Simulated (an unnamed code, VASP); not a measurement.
# CdTe in two plane-wave programs, part 2 of 2

Aim: how closely do two programs agree when they are given the same cell, functional and k mesh? The cell is taken from a series of VASP runs on this material, whose earlier steps may have relaxed, scaled or displaced it; both programs get it as it stands.

VASP 6.6.1 and the unnamed code.

So far. Step 4 (Comparison): The walks stopped with -0.02 GPa left in the unnamed code and 0.00 GPa in VASP; each walk ends within a tolerance, so the volume difference is uncertain by about these residues over the bulk modulus, most in soft cells.

### 5. VASP: zone-centre phonons, r2SCAN

Level of this step: r2SCAN; plane waves and PAW (Te, Cd) (VASP).

Second derivatives magnify differences that forces hide, and they need a tight electronic threshold. The cell compared in this pair holds 70.52 Å³, against 72.37 Å³ for the pair before.

INCAR

```
SYSTEM = CdTe
PREC = Accurate
ENCUT = 450
EDIFF = 1E-08
NELM = 100
ISMEAR = 0
SIGMA = 0.03
LREAL = .FALSE.
ALGO = Normal
METAGGA = R2SCAN
LASPH = .TRUE.
NBANDS = 15
LORBIT = 11
LWAVE = .FALSE.
LCHARG = .FALSE.
KPAR = 2
IBRION = 6
NFREE = 2
POTIM = 0.015
NSW = 1
ISIF = 2
```

POSCAR

```
CdTe
1.0
    0.0000000000      3.2791795391      3.2791795391
    3.2791795391      0.0000000000      3.2791795391
    3.2791795391      3.2791795391      0.0000000000
Te Cd
1 1
Direct
    0.7500000000      0.7500000000      0.7500000000
    0.0000000000      0.0000000000      0.0000000000
```

KPOINTS

```
Automatic mesh
0
Gamma
6 6 6
0 0 0
```

PAW data sets: Te and Cd (PBE family, release 64).

Launch:

```sh
> mpirun -np 2 vasp_std
```

Numbers of over 12 decimals in the logs are rounded to 6 here.

The log of the run:

```text
[banner, memory and clock lines left out]
running    2 mpi-ranks, on    1 nodes
[...]
|                                                                             |
|               ----> ADVICE to this user running VASP <----                  |
|                                                                             |
|     You enforced a specific xc type in the INCAR file but a different       |
|     [... a line on the potential file left out ...]
|     I HOPE YOU KNOW WHAT YOU ARE DOING!                                     |
|                                                                             |

 LDA part: xc-table for (None), standard interpolation
 POSCAR, INCAR and KPOINTS ok, starting setup
[...]
entering main loop
       N       E                     dE             d eps       ncg     rms          rms(c)
DAV:   1     0.515186783612E+02    0.51519E+02   -0.77554E+03   488   0.942E+02
DAV:   2    -0.475924286793E+02   -0.99111E+02   -0.93948E+02   592   0.241E+02
DAV:   3    -0.511929608271E+02   -0.36005E+01   -0.35964E+01   557   0.487E+01
DAV:   4    -0.512208529251E+02   -0.27892E-01   -0.27891E-01   722   0.393E+00
[...]
DAV:  17    -0.466404549188E+02   -0.71551E-07   -0.79945E-09   303   0.842E-04    0.417E-04
DAV:  18    -0.466404549068E+02    0.12031E-07   -0.18975E-09   282   0.545E-04    0.724E-05
DAV:  19    -0.466404549071E+02   -0.36903E-09   -0.32983E-10   268   0.120E-04
   1 F= -.46640455E+02 E0= -.46640455E+02  d E =-.108164E-18
[... from here on, the cycles between the ionic steps are left out ...]
   2 F= -.46639992E+02 E0= -.46639992E+02  d E =-.315099E-17
   3 F= -.46639992E+02 E0= -.46639992E+02  d E =-.314705E-17
   4 F= -.46639994E+02 E0= -.46639994E+02  d E =-.319794E-17
   5 F= -.46639993E+02 E0= -.46639993E+02  d E =-.313706E-17
 Finite differences progress:
  Degree of freedom:   2/  2
  Displacement:        2/  2
  Total:               4/  4
```

Hardware: 2 MPI ranks of AMD EPYC 7R43 (Zen 3), shared host.

Parts of OUTCAR (step 5):

```text
  Total        0.0030223      0.0044344      0.0044344      0.0000000      0.0805057      0.0000000
  in kB        0.0686626      0.1007441      0.1007441      0.0000000      1.8289915      0.0000000
  external PRESSURE =       0.0900503 kB  Pullay stress =       0.0000000 kB

 POSITION                                       TOTAL-FORCE (eV/Angst)
 -----------------------------------------------------------------------------------
      4.91877      4.91877      4.91877        -0.061719      0.000000      0.000000
     -0.01500      0.00000      0.00000         0.061719     -0.000000     -0.000000
 -----------------------------------------------------------------------------------
    total drift:                               -0.000419      0.000001      0.000001

  FREE ENERGIE OF THE ION-ELECTRON SYSTEM (eV)
  ---------------------------------------------------
  free  energy   TOTEN  =       -46.6399931672 eV

  energy  without entropy=      -46.6399931672  energy(sigma->0) =      -46.63999317

[... 1 part as in an earlier step ...]

[... 2 further parts left out ...]
[key lines of the parts left out:]
E-fermi :   1.9620
```

The last energy, forces, stress and levels in OUTCAR belong to the last displaced cell, not to the cell of POSCAR.

### 6. The unnamed code: zone-centre phonons, r2SCAN

The same cell, functional, mesh and smearing now go to the unnamed code, which takes its cutoff from its data sets.

The cell is taken from a series of VASP runs on this material, whose earlier steps may have relaxed, scaled or displaced it; both programs get it as it stands.

input.yaml

```yaml
crystal:
  lattice:
    - [0.0, 3.2791795391, 3.2791795391]
    - [3.2791795391, 0.0, 3.2791795391]
    - [3.2791795391, 3.2791795391, 0.0]
  atoms:
    - { symbol: Te, position: [0.75, 0.75, 0.75] }
    - { symbol: Cd, position: [0.0, 0.0, 0.0] }
hamiltonian:
  xc: r2scan
  pseudopotentials: { kind: paw }
kpoints:
  mp_grid: { grid: [6, 6, 6] }
scf:
  occupations: { method: gaussian, width: 0.03 }
phonons:
  method: dfpt
  qpoints: [[0, 0, 0]]
```

Launch:

```sh
> dft run input.yaml --threads 4 --pin off --max-ram 9216MiB --backend cpu --events-out ev --progress --plain --runs-dir out
```

The log of the run:

```text
[...]
Crystal: 2 atoms, lattice volume = 70.522 Å³
Basis set: ecut = 500 eV, 1807 PW (Γ), exchange–correlation on 180×180×180 points (125 copies of the dense FFT grid, shifted against one another)
Bands: 22, of which v1, the nominal top of the filled ones, is band 18 counted from 1 (17 counted from 0)
Symmetry: 24 space group operations
k-points: 46 of 216 (irreducible under 4 space group operations, time reversal used)
[...]
ASR residual per site (eV/Å²): 5.47e-6 4.54e-5
  Γ frequencies (cm⁻¹): 0.00 0.00 0.00 136.01 136.01 136.01
  non-analytic LO–TO correction: not included (Born effective charges unavailable; polar crystals: no LO–TO splitting at Γ)
--- Phonons (arbitrary-q DFPT): 1 explicit q-point ---
  q = [0, 0, 0] (of the zone-centre solve; hermiticity 9.40e-5, symmetrization 9.30e-13): -0.00 -0.00 -0.00 136.01 136.01 136.01
  sum rule: each row above includes the acoustic sum rule's correction from the zone centre's row sums; it moved no ω² by more than (0.33 cm⁻¹)²
[key lines of the parts left out:]
SCF converged after 8 iterations
Free energy (F): -15264.136474 eV
Fermi energy:    7.297319 eV
```

Wall time 13 s (4 threads of Intel Xeon 6975P-C (Granite Rapids), shared host); peak memory 1.8 GiB.

### 7. Comparison

What differs besides the data sets and the points named for the pairs above, as far as they apply: VASP keeps PBE cores, the unnamed code makes them for the functional; the cutoff is 500 eV in the unnamed code and 450 eV in VASP; VASP uses finite displacements, the unnamed code perturbation theory. Total energies have different zeros and are not compared.

The two programs side by side:

| quantity | unnamed code | VASP | difference |
| --- | --- | --- | --- |
| optical mode 1 to 3 (cm⁻¹) | 136.0 | 137.3 | -0.96 % |

Modes are paired by rising frequency and degeneracy, not by their patterns, so a pair may still set unlike modes beside each other.

### 8. Outcome

```
difference in volume (relaxation of cell and atoms, PBE)                                                             : 0.016 %
r.m.s. difference of the optical zone-centre modes, each program's sorted by frequency (zone-centre phonons, r2SCAN) : 1.3 cm⁻¹
difference in optical mode 1 to 3 (zone-centre phonons, r2SCAN)                                                      : -1.0 %
```

The difference in volume is 0.016 % (relaxation of cell and atoms, PBE), within the 1.2 % picked in this series as the mark of a large difference, as far as the stopping tolerances let one tell. Among the rows given in per cent, the largest difference of the zone-centre phonons, r2SCAN pair is in optical mode 1 to 3, -1.0 %. Such differences can come from data sets, numerical settings and the points named under the comparisons, not from the functional's error against experiment.

[Lines on the potential files, build, host, timing and source positions are cut from VASP's logs without a mark.]

[Logs are printed without paths, hosts, clocks, repeated set-up lines and the standing remarks that a program may print on its own settings, such as how far it seeks lower states.]

[Hosts, paths, dates, database ids (printed as entryN), source tags and the programs' standing remarks are cut or masked in the printed files.]
